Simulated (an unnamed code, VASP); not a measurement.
# HfO2 in two plane-wave programs

One calculation is typed for both programs; each brings its own data sets and cutoff. How far apart do they land?

Calculated with the unnamed code; plane waves, with VASP 6.6.1 beside it; single point at PBE.

**1. The starting structure**

The structure is cubic, space group Fm-3m (No. 225). Conventional cell: a = 5.065 Å, b = 5.065 Å, c = 5.065 Å, α = 90.00°, β = 90.00°, γ = 90.00°. Nearest to Hf lie 8 O at 2.19 Å. Nearest to O lie 4 Hf at 2.19 Å. Farther neighbours and most contacts between anions are not listed.

**2. VASP: single point, PBE**

With cell and atoms fixed, the geometry can't cause a difference; cores, projectors, grids and the points listed under the comparison can.

Lines of VASP's logs that name or quote its potential files are left out.

The input, INCAR:

```
SYSTEM = HfO2
PREC = Normal
ENCUT = 400
EDIFF = 1E-05
NELM = 120
ISMEAR = 0
SIGMA = 0.05
LREAL = Auto
ALGO = Fast
GGA = PE
NBANDS = 88
LORBIT = 11
LWAVE = .FALSE.
LCHARG = .FALSE.
NCORE = 4
```

The input, POSCAR:

```
HfO2
1.0
    0.0000000000      5.0647615616      5.0647615616
    5.0647615616      0.0000000000      5.0647615616
    5.0647615616      5.0647615616      0.0000000000
Hf O
8 16
Direct
    0.0000000000      0.0000000000      0.0000000000
    0.0000000000      0.0000000000      0.5000000000
    0.0000000000      0.5000000000      0.0000000000
    0.0000000000      0.5000000000      0.5000000000
    0.5000000000      0.0000000000      0.0000000000
    0.5000000000      0.0000000000      0.5000000000
    0.5000000000      0.5000000000      0.0000000000
    0.5000000000      0.5000000000      0.5000000000
    0.3750000000      0.3750000000      0.3750000000
    0.3750000000      0.3750000000      0.8750000000
    0.3750000000      0.8750000000      0.3750000000
    0.3750000000      0.8750000000      0.8750000000
    0.8750000000      0.3750000000      0.3750000000
    0.8750000000      0.3750000000      0.8750000000
    0.8750000000      0.8750000000      0.3750000000
    0.8750000000      0.8750000000      0.8750000000
    0.1250000000      0.1250000000      0.1250000000
    0.1250000000      0.1250000000      0.6250000000
    0.1250000000      0.6250000000      0.1250000000
    0.1250000000      0.6250000000      0.6250000000
    0.6250000000      0.1250000000      0.1250000000
    0.6250000000      0.1250000000      0.6250000000
    0.6250000000      0.6250000000      0.1250000000
    0.6250000000      0.6250000000      0.6250000000
```

The input, KPOINTS:

```
Automatic mesh
0
Gamma
2 2 2
0 0 0
```

Potentials, in the order of the species: Hf and O (PBE family, release 64).

Run with:

```sh
$ mpirun -np 4 vasp_std
```

Numbers of over 12 decimals in the logs are rounded to 6 here.

Output:

```text
[banner, memory and clock lines left out]
running    4 mpi-ranks, on    1 nodes
 distrk:  each k-point on    4 cores,    1 groups
 distr:  one band on    4 cores,    1 groups

 POSCAR found type information on POSCAR HfO
 POSCAR found :  2 types and      24 ions
 LDA part: xc-table for (Slater+PW92), standard interpolation
 POSCAR, INCAR and KPOINTS ok, starting setup
 FFT: planning ... GRIDC
 FFT: planning ... GRID_SOFT
 FFT: planning ... GRID
 WAVECAR not read
 entering main loop
       N       E                     dE             d eps       ncg     rms          rms(c)
DAV:   1     0.594389047527E+03    0.59439E+03   -0.57098E+04   528   0.111E+03
DAV:   2    -0.239163650638E+03   -0.83355E+03   -0.79744E+03   672   0.275E+02
DAV:   3    -0.288810994581E+03   -0.49647E+02   -0.49265E+02   664   0.702E+01
DAV:   4    -0.289460795383E+03   -0.64980E+00   -0.64863E+00   640   0.847E+00
DAV:   5    -0.289473429589E+03   -0.12634E-01   -0.12628E-01   640   0.103E+00    0.663E+01
RMM:   6    -0.242759972960E+03    0.46713E+02   -0.18995E+02   554   0.372E+01    0.363E+01
RMM:   7    -0.243587439216E+03   -0.82747E+00   -0.33486E+01   615   0.114E+01    0.128E+01
RMM:   8    -0.242986200998E+03    0.60124E+00   -0.32570E+00   603   0.585E+00    0.377E+00
RMM:   9    -0.242995383992E+03   -0.91830E-02   -0.79314E-01   604   0.245E+00    0.243E+00
RMM:  10    -0.243017270232E+03   -0.21886E-01   -0.34273E-01   620   0.160E+00    0.934E-01
RMM:  11    -0.243003561792E+03    0.13708E-01   -0.42519E-02   621   0.548E-01    0.595E-01
RMM:  12    -0.242998323005E+03    0.52388E-02   -0.63372E-02   597   0.675E-01    0.167E-01
RMM:  13    -0.242998007186E+03    0.31582E-03   -0.48878E-03   635   0.202E-01    0.113E-01
RMM:  14    -0.242998042467E+03   -0.35281E-04   -0.12023E-03   659   0.855E-02    0.970E-02
RMM:  15    -0.242998062212E+03   -0.19745E-04   -0.56677E-04   633   0.556E-02    0.398E-02
RMM:  16    -0.242998034983E+03    0.27229E-04   -0.87629E-05   601   0.267E-02    0.166E-02
RMM:  17    -0.242998033369E+03    0.16142E-05   -0.42771E-05   535   0.179E-02
   1 F= -.24299803E+03 E0= -.24299803E+03  d E =-.188985E-16
```

From OUTCAR (step 2):

```text
ion  position               nearest neighbor table
   1  0.000  0.000  0.000-  12 2.19  14 2.19  15 2.19  18 2.19  19 2.19  21 2.19  17 2.19  16 2.19
                             5 3.58   2 3.58   3 3.58   2 3.58   4 3.58   6 3.58   3 3.58   4 3.58
   2  0.000  0.000  0.500-  11 2.19  13 2.19  16 2.19  17 2.19  20 2.19  22 2.19  15 2.19  18 2.19
                             6 3.58   1 3.58   4 3.58   1 3.58   3 3.58   5 3.58   3 3.58   4 3.58
   3  0.000  0.500  0.000-  10 2.19  13 2.19  16 2.19  17 2.19  20 2.19  23 2.19  14 2.19  19 2.19
                             7 3.58   1 3.58   4 3.58   2 3.58   4 3.58   8 3.58   1 3.58   2 3.58
   4  0.000  0.500  0.500-   9 2.19  14 2.19  15 2.19  18 2.19  19 2.19  24 2.19  20 2.19  13 2.19
                             8 3.58   2 3.58   3 3.58   1 3.58   3 3.58   7 3.58   1 3.58   2 3.58
   5  0.500  0.000  0.000-  10 2.19  11 2.19  16 2.19  17 2.19  22 2.19  23 2.19  12 2.19  21 2.19
                             7 3.58   1 3.58   6 3.58   2 3.58   6 3.58   8 3.58   3 3.58   7 3.58
   6  0.500  0.000  0.500-   9 2.19  12 2.19  15 2.19  18 2.19  21 2.19  24 2.19  22 2.19  11 2.19
                             8 3.58   2 3.58   5 3.58   1 3.58   5 3.58   7 3.58   4 3.58   7 3.58
   7  0.500  0.500  0.000-   9 2.19  12 2.19  14 2.19  19 2.19  21 2.19  24 2.19  23 2.19  10 2.19
                             8 3.58   3 3.58   5 3.58   4 3.58   6 3.58   8 3.58   1 3.58   5 3.58
   8  0.500  0.500  0.500-  10 2.19  11 2.19  13 2.19  20 2.19  22 2.19  23 2.19   9 2.19  24 2.19
                             7 3.58   4 3.58   6 3.58   3 3.58   5 3.58   7 3.58   2 3.58   5 3.58
   9  0.375  0.375  0.375-   4 2.19   6 2.19   7 2.19   8 2.19
  10  0.375  0.375  0.875-   3 2.19   5 2.19   8 2.19   7 2.19
  11  0.375  0.875  0.375-   2 2.19   5 2.19   8 2.19   6 2.19
  12  0.375  0.875  0.875-   1 2.19   6 2.19   7 2.19   5 2.19
  13  0.875  0.375  0.375-   2 2.19   3 2.19   8 2.19   4 2.19
  14  0.875  0.375  0.875-   1 2.19   4 2.19   7 2.19   3 2.19
  15  0.875  0.875  0.375-   1 2.19   4 2.19   6 2.19   2 2.19
  16  0.875  0.875  0.875-   2 2.19   3 2.19   5 2.19   1 2.19
  17  0.125  0.125  0.125-   2 2.19   3 2.19   5 2.19   1 2.19
  18  0.125  0.125  0.625-   1 2.19   4 2.19   6 2.19   2 2.19
  19  0.125  0.625  0.125-   1 2.19   4 2.19   7 2.19   3 2.19
  20  0.125  0.625  0.625-   2 2.19   3 2.19   8 2.19   4 2.19
  21  0.625  0.125  0.125-   1 2.19   6 2.19   7 2.19   5 2.19
  22  0.625  0.125  0.625-   2 2.19   5 2.19   8 2.19   6 2.19
  23  0.625  0.625  0.125-   3 2.19   5 2.19   8 2.19   7 2.19
  24  0.625  0.625  0.625-   4 2.19   6 2.19   7 2.19   8 2.19

  LATTYP: Found a face centered cubic cell.
 ALAT       =    10.1295231232

 Subroutine GETGRP returns: Found 48 space group operations
 (whereof 48 operations were pure point group operations)

The static configuration has the point symmetry O_h .

 Found      3 irreducible k-points:

   k-points           NKPTS =      3   k-points in BZ     NKDIM =      3   number of bands    NBANDS=     88

   dimension x,y,z NGX =    36 NGY =   36 NGZ =   36
   dimension x,y,z NGXF=    72 NGYF=   72 NGZF=   72

   ENCUT  =  400.0 eV  29.40 Ry    5.42 a.u.  11.68 11.68 11.68*2*pi/ulx,y,z

   NELECT =     128.0000    total number of electrons

 k-points in reciprocal lattice and weights: Automatic mesh
   0.00000000  0.00000000  0.00000000       0.125
   0.50000000  0.00000000  0.00000000       0.500
   0.50000000  0.50000000  0.00000000       0.375

 average (electrostatic) potential at core
       1 -36.1329       2 -36.1329       3 -36.1329       4 -36.1329       5 -36.1329
       6 -36.1329       7 -36.1329       8 -36.1329       9 -69.3631      10 -69.3631
      11 -69.3631      12 -69.3631      13 -69.3631      14 -69.3631      15 -69.3631
      16 -69.3631      17 -69.3631      18 -69.3631      19 -69.3631      20 -69.3631
      21 -69.3631      22 -69.3631      23 -69.3631      24 -69.3631

 E-fermi :   4.8334

 k-point     1 :       0.0000    0.0000    0.0000
  band No.  band energies     occupation
    ...
     60       3.9236      2.00000
     61       3.9236      2.00000
     62       4.5420      2.00000
     63       4.5420      2.00000
     64       4.5420      2.00000
     65       8.3094      0.00000
     66       8.3094      0.00000
     67       8.3094      0.00000
     68       8.3540      0.00000
     69       8.3540      0.00000
    ...

 k-point     2 :       0.5000    0.0000    0.0000
  band No.  band energies     occupation
    ...
     60       3.3362      2.00000
     61       3.3364      2.00000
     62       3.3364      2.00000
     63       3.3364      2.00000
     64       3.3364      2.00000
     65       9.0032      0.00000
     66       9.0032      0.00000
     67       9.0032      0.00000
     68       9.0032      0.00000
     69       9.0032      0.00000
    ...

 k-point     3 :       0.5000    0.5000    0.0000
  band No.  band energies     occupation
    ...
     60       3.8606      2.00000
     61       3.8611      2.00000
     62       3.8611      2.00000
     63       4.3286      2.00000
     64       4.3286      2.00000
     65       8.8137      0.00000
     66       8.8137      0.00000
     67       8.8138      0.00000
     68       8.8138      0.00000
     69       8.9880      0.00000
    ...

  Total       -8.9965209     -8.9965209     -8.9965209      0.0000000     -0.0000000      0.0000000
  in kB      -55.4725549    -55.4725549    -55.4725549      0.0000000     -0.0000000      0.0000000
  external PRESSURE =     -55.4725549 kB  Pullay stress =       0.0000000 kB

  energy-cutoff  :      400.00
  volume of cell :      259.84
      direct lattice vectors                 reciprocal lattice vectors
     0.000000000  5.064761562  5.064761562    -0.098721330  0.098721330  0.098721330
     5.064761562  0.000000000  5.064761562     0.098721330 -0.098721330  0.098721330
     5.064761562  5.064761562  0.000000000     0.098721330  0.098721330 -0.098721330

 POSITION                                       TOTAL-FORCE (eV/Angst)
 -----------------------------------------------------------------------------------
      0.00000      0.00000      0.00000        -0.000000      0.000000     -0.000000
      2.53238      2.53238      0.00000        -0.000000      0.000000     -0.000000
      2.53238      0.00000      2.53238        -0.000000      0.000000     -0.000000
      5.06476      2.53238      2.53238        -0.000000      0.000000     -0.000000
      0.00000      2.53238      2.53238        -0.000000      0.000000     -0.000000
      2.53238      5.06476      2.53238        -0.000000      0.000000     -0.000000
      2.53238      2.53238      5.06476        -0.000000      0.000000     -0.000000
      5.06476      5.06476      5.06476        -0.000000      0.000000     -0.000000
      3.79857      3.79857      3.79857        -0.000000     -0.000000     -0.000000
      6.33095      6.33095      3.79857        -0.000000     -0.000000     -0.000000
      6.33095      3.79857      6.33095        -0.000000     -0.000000     -0.000000
      8.86333      6.33095      6.33095        -0.000000     -0.000000     -0.000000
      3.79857      6.33095      6.33095        -0.000000     -0.000000     -0.000000
      6.33095      8.86333      6.33095        -0.000000     -0.000000     -0.000000
      6.33095      6.33095      8.86333        -0.000000     -0.000000     -0.000000
      8.86333      8.86333      8.86333        -0.000000     -0.000000     -0.000000
      1.26619      1.26619      1.26619         0.000000      0.000000      0.000000
      3.79857      3.79857      1.26619         0.000000      0.000000      0.000000
      3.79857      1.26619      3.79857         0.000000      0.000000      0.000000
      6.33095      3.79857      3.79857         0.000000      0.000000      0.000000
      1.26619      3.79857      3.79857         0.000000      0.000000      0.000000
      3.79857      6.33095      3.79857         0.000000      0.000000      0.000000
      3.79857      3.79857      6.33095         0.000000      0.000000      0.000000
      6.33095      6.33095      6.33095         0.000000      0.000000      0.000000
 -----------------------------------------------------------------------------------
    total drift:                                0.000000      0.000000      0.000000

  FREE ENERGIE OF THE ION-ELECTRON SYSTEM (eV)
  ---------------------------------------------------
  free  energy   TOTEN  =      -242.9980333688 eV

  energy  without entropy=     -242.9980333688  energy(sigma->0) =     -242.99803337

 total charge
# of ion       s       p       d       tot
------------------------------------------
    1        0.468   0.744   1.960   3.172
    2        0.468   0.744   1.960   3.172
    3        0.468   0.744   1.960   3.172
    4        0.468   0.744   1.960   3.172
    5        0.468   0.744   1.960   3.172
    6        0.468   0.744   1.960   3.172
    7        0.468   0.744   1.960   3.172
    8        0.468   0.744   1.960   3.172
    9        1.587   3.560   0.000   5.147
   10        1.587   3.560   0.000   5.147
   11        1.587   3.560   0.000   5.147
   12        1.587   3.560   0.000   5.147
   13        1.587   3.560   0.000   5.147
   14        1.587   3.560   0.000   5.147
   15        1.587   3.560   0.000   5.147
   16        1.587   3.560   0.000   5.147
   17        1.587   3.560   0.000   5.147
   18        1.587   3.560   0.000   5.147
   19        1.587   3.560   0.000   5.147
   20        1.587   3.560   0.000   5.147
   21        1.587   3.560   0.000   5.147
   22        1.587   3.560   0.000   5.147
   23        1.587   3.560   0.000   5.147
   24        1.587   3.560   0.000   5.147
--------------------------------------------------
tot         29.130  62.917  15.679 107.726
```

The data set Hf keeps the semicore shell frozen, which is cheaper and a little less accurate.

(Part 1 of 2 ends here.)

[Lines on the potential files, build, host, timing and source positions are cut from VASP's logs without a mark.]

[Logs are printed without paths, hosts, clocks, repeated set-up lines and the standing remarks that a program may print on its own settings, such as how far it seeks lower states.]

[Hosts, paths, dates, database ids (printed as entryN), source tags and the programs' standing remarks are cut or masked in the printed files.]
